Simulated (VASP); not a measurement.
# LaTe (Fm-3m) in VASP: further runs

LaTe is run at these levels: PBEsol; tasks: single point.

All numbers are computed with VASP 6.6.1; they aren't measurements. Logs are shortened: lines on timing, memory, paths and dates and some standing lists are left out, and cuts for length are marked.

**1. The cell of the first run**

The structure is cubic, space group Fm-3m (No. 225). The conventional cell has a = 6.123 Å, b = 6.123 Å, c = 6.123 Å, α = 90.00°, β = 90.00°, γ = 90.00°. Within 4.0 Å of La (site symmetry m-3m) lie 6 Te at 3.06 Å. Within 4.0 Å of Te (site symmetry m-3m) lie 6 La at 3.06 Å.

**2. Single point, PBEsol (28.70 Å³/atom)**

Contents of INCAR:

```
PREC = Accurate ; ENCUT = 520
EDIFF = 1E-6 ; ISMEAR = 0
SIGMA = 0.05 ; LREAL = False
LASPH = True ; NELM = 100
ALGO = Normal ; ISIF = 2
LWAVE = False ; LCHARG = False
GGA = PS ; NBANDS = 16
```

Contents of KPOINTS:

```
Automatic mesh
0
Gamma
  12 12 12
```

Contents of POSCAR:

```
LaTe
1.0
    0.0000000000      3.0615513629      3.0615513629
    3.0615513629      0.0000000000      3.0615513629
    3.0615513629      3.0615513629      0.0000000000
La Te
1 1
Direct
    0.0000000000      0.0000000000      0.0000000000
    0.5000000000      0.5000000000      0.5000000000
```

Potentials or basis: VASP PAW PBE potentials, release 64 (La, Te).

Launch:

```bash
cat potpaw_PBE.64/La/POTCAR potpaw_PBE.64/Te/POTCAR > POTCAR
mpirun -np 1 vasp_std > vasp.out
```

OUTCAR:

```text
PREC = Accurate
   ENCUT = 520
   EDIFF = 1E-6
   ISMEAR = 0
   LREAL = False
   LASPH = True
   NELM = 100
   ISIF = 2
   GGA = PS

 ion  position               nearest neighbor table
   1  0.000  0.000  0.000-   2 3.06   2 3.06   2 3.06   2 3.06   2 3.06   2 3.06
   2  0.500  0.500  0.500-   1 3.06   1 3.06   1 3.06   1 3.06   1 3.06   1 3.06

  LATTYP: Found a face centered cubic cell.
 ALAT       =     6.1231027258

  Lattice vectors:

 A1 = (   0.0000000000,   3.0615513629,   3.0615513629)
 A2 = (   3.0615513629,   0.0000000000,   3.0615513629)
 A3 = (   3.0615513629,   3.0615513629,   0.0000000000)

Analysis of symmetry for initial positions (statically):
=====================================================================
 Subroutine PRICEL returns:
 Original cell was already a primitive cell.

 Routine SETGRP: Setting up the symmetry group for a
 face centered cubic supercell.

 Subroutine GETGRP returns: Found 48 space group operations
 (whereof 48 operations were pure point group operations)
 out of a pool of 48 trial point group operations.

The static configuration has the point symmetry O_h .

Analysis of symmetry for dynamics (positions and initial velocities):
=====================================================================
 Subroutine PRICEL returns:
 Original cell was already a primitive cell.

 Routine SETGRP: Setting up the symmetry group for a
 face centered cubic supercell.

 Subroutine GETGRP returns: Found 48 space group operations
 (whereof 48 operations were pure point group operations)
 out of a pool of 48 trial point group operations.

The dynamic configuration has the point symmetry O_h .

 Subroutine INISYM returns: Found 48 space group operations
 (whereof 48 operations are pure point group operations),
 and found     1 'primitive' translations

----------------------------------------------------------------------------------------

                                     Primitive cell

  volume of cell :      57.3924

  direct lattice vectors                    reciprocal lattice vectors
     0.000000000  3.061551363  3.061551363    -0.163315895  0.163315895  0.163315895
     3.061551363  0.000000000  3.061551363     0.163315895 -0.163315895  0.163315895
     3.061551363  3.061551363  0.000000000     0.163315895  0.163315895 -0.163315895

  length of vectors
     4.329687459  4.329687459  4.329687459     0.282871427  0.282871427  0.282871427

  position of ions in fractional coordinates (direct lattice)
     0.000000000  0.000000000  0.000000000
     0.500000000  0.500000000  0.500000000

  ion indices of the primitive-cell ions
   primitive index   ion index
                 1           1
                 2           2

----------------------------------------------------------------------------------------

 KPOINTS: Automatic mesh

Automatic generation of k-mesh.
 Grid dimensions read from file:
 generate k-points for:   12   12   12

 Generating k-lattice:

  Cartesian coordinates                     Fractional coordinates (reciprocal lattice)
    -0.013609658  0.013609658  0.013609658     0.083333333  0.000000000  0.000000000
     0.013609658 -0.013609658  0.013609658     0.000000000  0.083333333  0.000000000
     0.013609658  0.013609658 -0.013609658     0.000000000  0.000000000  0.083333333

  Length of vectors
     0.023572619  0.023572619  0.023572619

  Shift w.r.t. Gamma in fractional coordinates (k-lattice)
     0.000000000  0.000000000  0.000000000

 Subroutine IBZKPT returns following result:
 ===========================================

 Found     72 irreducible k-points:

 Following reciprocal coordinates:
            Coordinates               Weight
  0.000000  0.000000  0.000000      1.000000
  0.083333  0.000000  0.000000      8.000000
  0.166667  0.000000  0.000000      8.000000
  0.250000  0.000000  0.000000      8.000000
  0.333333  0.000000  0.000000      8.000000
  0.416667  0.000000  0.000000      8.000000
[... 16 lines left out ...]
  0.500000  0.166667  0.000000     24.000000
 -0.416667  0.166667  0.000000     24.000000
 [... further k-points ...]
   k-points           NKPTS =     72   k-points in BZ     NKDIM =     72   number of bands    NBANDS=     16
   number of dos      NEDOS =    301   number of ions     NIONS =      2
   total plane-waves  NPLWV =  32768
   dimension x,y,z NGX =    32 NGY =   32 NGZ =   32
   dimension x,y,z NGXF=    64 NGYF=   64 NGZF=   64
   ions per type =               1   1
   NGX,Y,Z   is equivalent  to a cutoff of  12.29, 12.29, 12.29 a.u.
   NGXF,Y,Z  is equivalent  to a cutoff of  24.57, 24.57, 24.57 a.u.
 SYSTEM =  unknown system
   PREC   = accura    normal or accurate (medium, high low for compatibility)
   ISTART =      0    job   : 0-new  1-cont  2-samecut
   ICHARG =      2    charge: 1-file 2-atom 10-const
   ISPIN  =      1    spin polarized calculation?
   LNONCOLLINEAR =      F non collinear calculations
   LSORBIT =      F    spin-orbit coupling
   LASPH  =      T    aspherical Exc in radial PAW
   ENCUT  =  520.0 eV  38.22 Ry    6.18 a.u.   8.05  8.05  8.05*2*pi/ulx,y,z
   NELM   =    100;   NELMIN=  2; NELMDL= -5     # of ELM steps
   EDIFF  = 0.1E-05   stopping-criterion for ELM
   LREAL  =      F    real-space projection
   EDIFFG = 0.1E-04   stopping-criterion for IOM
   NSW    =      0    number of steps for IOM
   IBRION =     -1    ionic relax: 0-MD 1-quasi-New 2-CG
   NFREE  =      0    steps in history (QN), initial steepest desc. (CG)
   ISIF   =      2    stress and relaxation
   ISYM   =      2    0-nonsym 1-usesym 2-fastsym
   POTIM  = 0.5000    time-step for ionic-motion
   TEBEG  =    0.0;   TEEND  =   0.0 temperature during run
   PSTRESS=    0.0 pullay stress
   NELECT =      17.0000    total number of electrons
   NUPDOWN=      -1.0000    fix difference up-down
   EMIN   =  10.00;   EMAX   =-10.00  energy-range for DOS
   EFERMI =   0.00;   METHOD = LEGACY
   ISMEAR =     0;   SIGMA  =   0.05  broadening in eV -4-tet -1-fermi 0-gaus
   EFERMI_NEDOS =   21; number of points for ismear=-14 and -15
   IALGO  =     38    algorithm
   IMIX   =      4    mixing-type and parameters
     AMIX     =   0.40;   BMIX     =  1.00
     AMIX_MAG =   1.60;   BMIX_MAG =  1.00
  volume/ion in A,a.u.               =      28.70       193.65
  Fermi-wavevector in a.u.,A,eV,Ry     =   1.091289  2.062236 16.203323  1.190911
  Thomas-Fermi vector in A             =   2.227531
   LORBIT       =      0    0 simple, 1 ext, 2 COOP (PROOUT), +10 PAW based schemes
   GGA     = PS    functional components
   LHFCALC =     F    Hartree Fock is set to
   AEXX    =    0.0000 exact exchange contribution
   IVDW    =     0    specifies the selected vdW correction
   LEPSILON=     F    determine dielectric tensor
   LRPA    =     F    only Hartree local field effects (RPA)
 non-spin polarized calculation
 Gauss-broadening in eV      SIGMA  =   0.05
  energy-cutoff  :      520.00
  volume of cell :       57.39
 maximum number of plane-waves:      1572
   NGX = 17   NGY = 17   NGZ = 17

 number of electron      17.0000002 magnetization

 Free energy of the ion-electron system (eV)
  ---------------------------------------------------
  ext. energy  EPLUGINS =         0.00000000
  ---------------------------------------------------
  free energy    TOTEN  =       -11.84734027 eV

  energy without entropy =      -11.84601103  energy(sigma->0) =      -11.84667565

 E-fermi :   9.7723     XC(G=0): -10.3349

 val. band max:        9.7693859672   @ k =   0.0833   0.0000   0.0000
 cond. band min:       9.7770684437   @ k =   0.1667   0.0000   0.0000
 fundamental gap:      0.0076824766
 Fermi energy:         9.7723016365

 k-point     1 :       0.0000    0.0000    0.0000
  band No.  band energies     occupation
      1     -23.1923      2.00000
      2      -6.8956      2.00000
      3      -6.8956      2.00000
      4      -6.8956      2.00000
      5      -2.8434      2.00000
      6       7.5961      2.00000
[... 8 lines left out ...]
     15      11.9556      0.00000
     16      11.9556      0.00000

 k-point     2 :       0.0833    0.0000    0.0000
  band No.  band energies     occupation
      1     -23.1889      2.00000
      2      -6.9727      2.00000
      3      -6.8968      2.00000
      4      -6.8968      2.00000
      5      -2.7218      2.00000
      6       7.2142      2.00000
[... 8 lines left out ...]
     15      11.9570      0.00000
     16      11.9634      0.00000

 k-point     3 :       0.1667    0.0000    0.0000
  band No.  band energies     occupation
      1     -23.1797      2.00000
      2      -7.1663      2.00000
      3      -6.8999      2.00000
      4      -6.8999      2.00000
      5      -2.4002      2.00000
      6       6.4077      2.00000
[... 8 lines left out ...]
     15      11.9608      0.00000
     16      11.9881      0.00000

 k-point     4 :       0.2500    0.0000    0.0000
  band No.  band energies     occupation
      1     -23.1669      2.00000
      2      -7.4003      2.00000
      3      -6.9041      2.00000
      4      -6.9041      2.00000
      5      -1.9737      2.00000
      6       5.5513      2.00000
[... 8 lines left out ...]
     15      11.9661      0.00000
     16      12.0332      0.00000
[... 324 lines left out ...]
 k-point    22 :       0.4167    0.1667    0.0000
  band No.  band energies     occupation
      1     -23.1435      2.00000
      2      -7.5856      2.00000
      3      -6.9881      2.00000
      4      -6.9767      2.00000
      5      -1.6393      2.00000
      6       4.8594      2.00000
[... 8 lines left out ...]
     15      11.9235      0.00000
     16      12.1767      0.00000

 k-point    23 :       0.5000    0.1667    0.0000
  band No.  band energies     occupation
      1     -23.1369      2.00000
      2      -7.6717      2.00000
      3      -7.0181      2.00000
      4      -6.9621      2.00000
      5      -1.4578      2.00000
      6       4.6653      2.00000
[... 8 lines left out ...]
     15      11.9177      0.00000
     16      12.2544      0.00000

 k-point    24 :      -0.4167    0.1667    0.0000
  band No.  band energies     occupation
      1     -23.1361      2.00000
      2      -7.6861      2.00000
      3      -7.0456      2.00000
      4      -6.9392      2.00000
      5      -1.3876      2.00000
      6       4.5462      2.00000
[... 8 lines left out ...]
     15      11.9173      0.00000
     16      12.3416      0.00000

 [... further k-points ...]

------------------------ aborting loop because EDIFF is reached ----------------------------------------

  FORCE on cell =-STRESS in cart. coord.  units (eV):
  Direction    XX          YY          ZZ          XY          YZ          ZX
  --------------------------------------------------------------------------------------
  -------------------------------------------------------------------------------------
  Total        3.7686594      3.7686594      3.7686594      0.0000000      0.0000000     -0.0000000
  in kB      105.2065620    105.2065620    105.2065620      0.0000000      0.0000000     -0.0000000
  external PRESSURE =     105.2065620 kB  Pullay stress =       0.0000000 kB

 VOLUME and BASIS-vectors are now :
 -----------------------------------------------------------------------------
  energy-cutoff  :      520.00
  volume of cell :       57.39
      direct lattice vectors                 reciprocal lattice vectors
     0.000000000  3.061551363  3.061551363    -0.163315895  0.163315895  0.163315895
     3.061551363  0.000000000  3.061551363     0.163315895 -0.163315895  0.163315895
     3.061551363  3.061551363  0.000000000     0.163315895  0.163315895 -0.163315895

 POSITION                                       TOTAL-FORCE (eV/Angst)
 -----------------------------------------------------------------------------------
      0.00000      0.00000      0.00000        -0.000000     -0.000000     -0.000000
      3.06155      3.06155      3.06155         0.000000      0.000000      0.000000
 -----------------------------------------------------------------------------------
    total drift:                                0.000000     -0.000000     -0.000000

  FREE ENERGIE OF THE ION-ELECTRON SYSTEM (eV)
  ---------------------------------------------------
  free  energy   TOTEN  =       -11.8473402673 eV

  energy  without entropy=      -11.8460110332  energy(sigma->0) =      -11.84667565
```

It took 84 s on 1 thread of Intel Xeon 8259CL, shared host; peak memory 0.24 GiB.

What came out:

```yaml
Free_energy: -11.8473 eV
Pressure: 10.5 GPa
Band_gap_on_the_k_mesh: zero (an odd number of electrons rules out a gap without spin polarisation)
```

Levels at points of the mesh, in eV from the Fermi level:
```csv
k point,band 6,band 7,band 8,band 9,band 10,band 11,band 12,band 13
"(0.00, 0.00, 0.00)",-2.18,-2.18,-2.18,-0.11,-0.11,-0.11,0.77,0.77
"(0.50, 0.00, 0.00)",-5.64,-4.19,-4.19,1.06,1.65,1.65,2.01,2.01
"(0.50, 0.50, 0.00)",-3.43,-2.51,-2.51,-2.01,1.81,1.81,1.93,1.93
```

Caveat: the cell stands under pressure; the PAW data sets were made with another functional, which shifts forces and pressure a little; spin-orbit coupling is left out, which moves the levels of the heavy elements.

**3. Single point, PBEsol (30.00 Å³/atom)**

This run uses another cell than the first one, of 30.00 Å³/atom.

Contents of INCAR:

```
SYSTEM = LaTe
  PREC = Accurate
  ENCUT = 520
  EDIFF = 1E-6
  ISMEAR = 0
  SIGMA = 0.05
  LREAL = .False.
  LASPH = .True.
  NELM = 60
  ALGO = Normal
  ISIF = 2
  LWAVE = .False.
  LCHARG = .False.
  GGA = PS
  NBANDS = 16
```

Contents of KPOINTS:

```
regular mesh
0
Gamma
  12 12 12
  0 0 0
```

Contents of POSCAR:

```
LaTe
1.0
    0.0000000000      3.1072528972      3.1072528972
    3.1072528972      0.0000000000      3.1072528972
    3.1072528972      3.1072528972      0.0000000000
La Te
1 1
Direct
    0.0000000000      0.0000000000      0.0000000000
    0.5000000000      0.5000000000      0.5000000000
```

Potentials or basis: VASP PAW PBE potentials, release 64 (La, Te).

Launch:

```bash
cat potpaw_PBE.64/La/POTCAR potpaw_PBE.64/Te/POTCAR > POTCAR
mpirun -np 1 vasp_std > vasp.out
```

OUTCAR:

```text
SYSTEM = LaTe
   PREC = Accurate
   ENCUT = 520
   EDIFF = 1E-6
   ISMEAR = 0
   LREAL = .False.
   LASPH = .True.
   NELM = 60
   ISIF = 2
   GGA = PS

 ion  position               nearest neighbor table
   1  0.000  0.000  0.000-   2 3.11   2 3.11   2 3.11   2 3.11   2 3.11   2 3.11
   2  0.500  0.500  0.500-   1 3.11   1 3.11   1 3.11   1 3.11   1 3.11   1 3.11

  LATTYP: Found a face centered cubic cell.
 ALAT       =     6.2145057944

  Lattice vectors:

 A1 = (   0.0000000000,   3.1072528972,   3.1072528972)
 A2 = (   3.1072528972,   0.0000000000,   3.1072528972)
 A3 = (   3.1072528972,   3.1072528972,   0.0000000000)

Analysis of symmetry for initial positions (statically):
=====================================================================
 Subroutine PRICEL returns:
 Original cell was already a primitive cell.

 Routine SETGRP: Setting up the symmetry group for a
 face centered cubic supercell.

 Subroutine GETGRP returns: Found 48 space group operations
 (whereof 48 operations were pure point group operations)
 out of a pool of 48 trial point group operations.

The static configuration has the point symmetry O_h .

Analysis of symmetry for dynamics (positions and initial velocities):
=====================================================================
[... 164 lines left out ...]
 Fermi energy:         9.3003730845

 k-point     1 :       0.0000    0.0000    0.0000
  band No.  band energies     occupation
      1     -23.8111      2.00000
      2      -7.5026      2.00000
      3      -7.5026      2.00000
      4      -7.5026      2.00000
      5      -3.2409      2.00000
      6       7.0742      2.00000
[... 433 lines left out ...]
      3      -7.6296      2.00000
      4      -7.5414      2.00000
      5      -1.9512      2.00000
      6       4.1517      2.00000
[... 8 lines left out ...]
     15      11.2522      0.00000
     16      11.6788      0.00000

 [... further k-points ...]

------------------------ aborting loop because EDIFF is reached ----------------------------------------

  FORCE on cell =-STRESS in cart. coord.  units (eV):
  Direction    XX          YY          ZZ          XY          YZ          ZX
  --------------------------------------------------------------------------------------
  -------------------------------------------------------------------------------------
  Total        2.3229313      2.3229313      2.3229313      0.0000000     -0.0000000      0.0000000
  in kB       62.0279094     62.0279094     62.0279094      0.0000000     -0.0000000      0.0000000
  external PRESSURE =      62.0279094 kB  Pullay stress =       0.0000000 kB

 VOLUME and BASIS-vectors are now :
 -----------------------------------------------------------------------------
  energy-cutoff  :      520.00
  volume of cell :       60.00
      direct lattice vectors                 reciprocal lattice vectors
     0.000000000  3.107252897  3.107252897    -0.160913841  0.160913841  0.160913841
     3.107252897  0.000000000  3.107252897     0.160913841 -0.160913841  0.160913841
     3.107252897  3.107252897  0.000000000     0.160913841  0.160913841 -0.160913841

 POSITION                                       TOTAL-FORCE (eV/Angst)
 -----------------------------------------------------------------------------------
      0.00000      0.00000      0.00000         0.000000      0.000000     -0.000000
      3.10725      3.10725      3.10725         0.000000      0.000000      0.000000
 -----------------------------------------------------------------------------------
    total drift:                                0.000000      0.000000      0.000000

  FREE ENERGIE OF THE ION-ELECTRON SYSTEM (eV)
  ---------------------------------------------------
  free  energy   TOTEN  =       -11.9824859513 eV

  energy  without entropy=      -11.9810511723  energy(sigma->0) =      -11.98176856
```

stdout:

```text
POSCAR found type information on POSCAR LaTe
 POSCAR found :  2 types and       2 ions
 scaLAPACK will be used
 -----------------------------------------------------------------------------
|                                                                             |
|                                                                             |
|     You enforced a specific xc type in the INCAR file but a different       |
|     I HOPE YOU KNOW WHAT YOU ARE DOING!                                     |
|                                                                             |
 -----------------------------------------------------------------------------

 LDA part: xc-table for (Slater+PW92), standard interpolation
 POSCAR, INCAR and KPOINTS ok, starting setup
 FFT: planning ... GRIDC
 FFT: planning ... GRID_SOFT
 FFT: planning ... GRID
 WAVECAR not read
 entering main loop
```

It took 2.2 min on 1 thread of Intel Xeon 8259CL, shared host; peak memory 0.27 GiB.

Results:

| Quantity | Value |
| --- | --- |
| Free energy | -11.9825 eV |
| Pressure | 6.2 GPa |
| Band gap on the k mesh | zero (an odd number of electrons rules out a gap without spin polarisation) |

Levels at points of the mesh, in eV from the Fermi level:
| k point | band 7 | band 8 | band 9 | band 10 | band 11 | band 12 |
| --- | --- | --- | --- | --- | --- | --- |
| (0.00, 0.00, 0.00) | -2.23 | -2.23 | -0.10 | -0.10 | -0.10 | 0.72 |
| (0.50, 0.00, 0.00) | -4.11 | -4.11 | 0.98 | 1.51 | 1.51 | 1.82 |
| (0.50, 0.50, 0.00) | -2.59 | -2.59 | -1.90 | 1.65 | 1.65 | 1.76 |

Caveat: the cell stands under pressure; the PAW data sets were made with another functional, which shifts forces and pressure a little; spin-orbit coupling is left out, which moves the levels of the heavy elements.

[end of part 1 of 2]
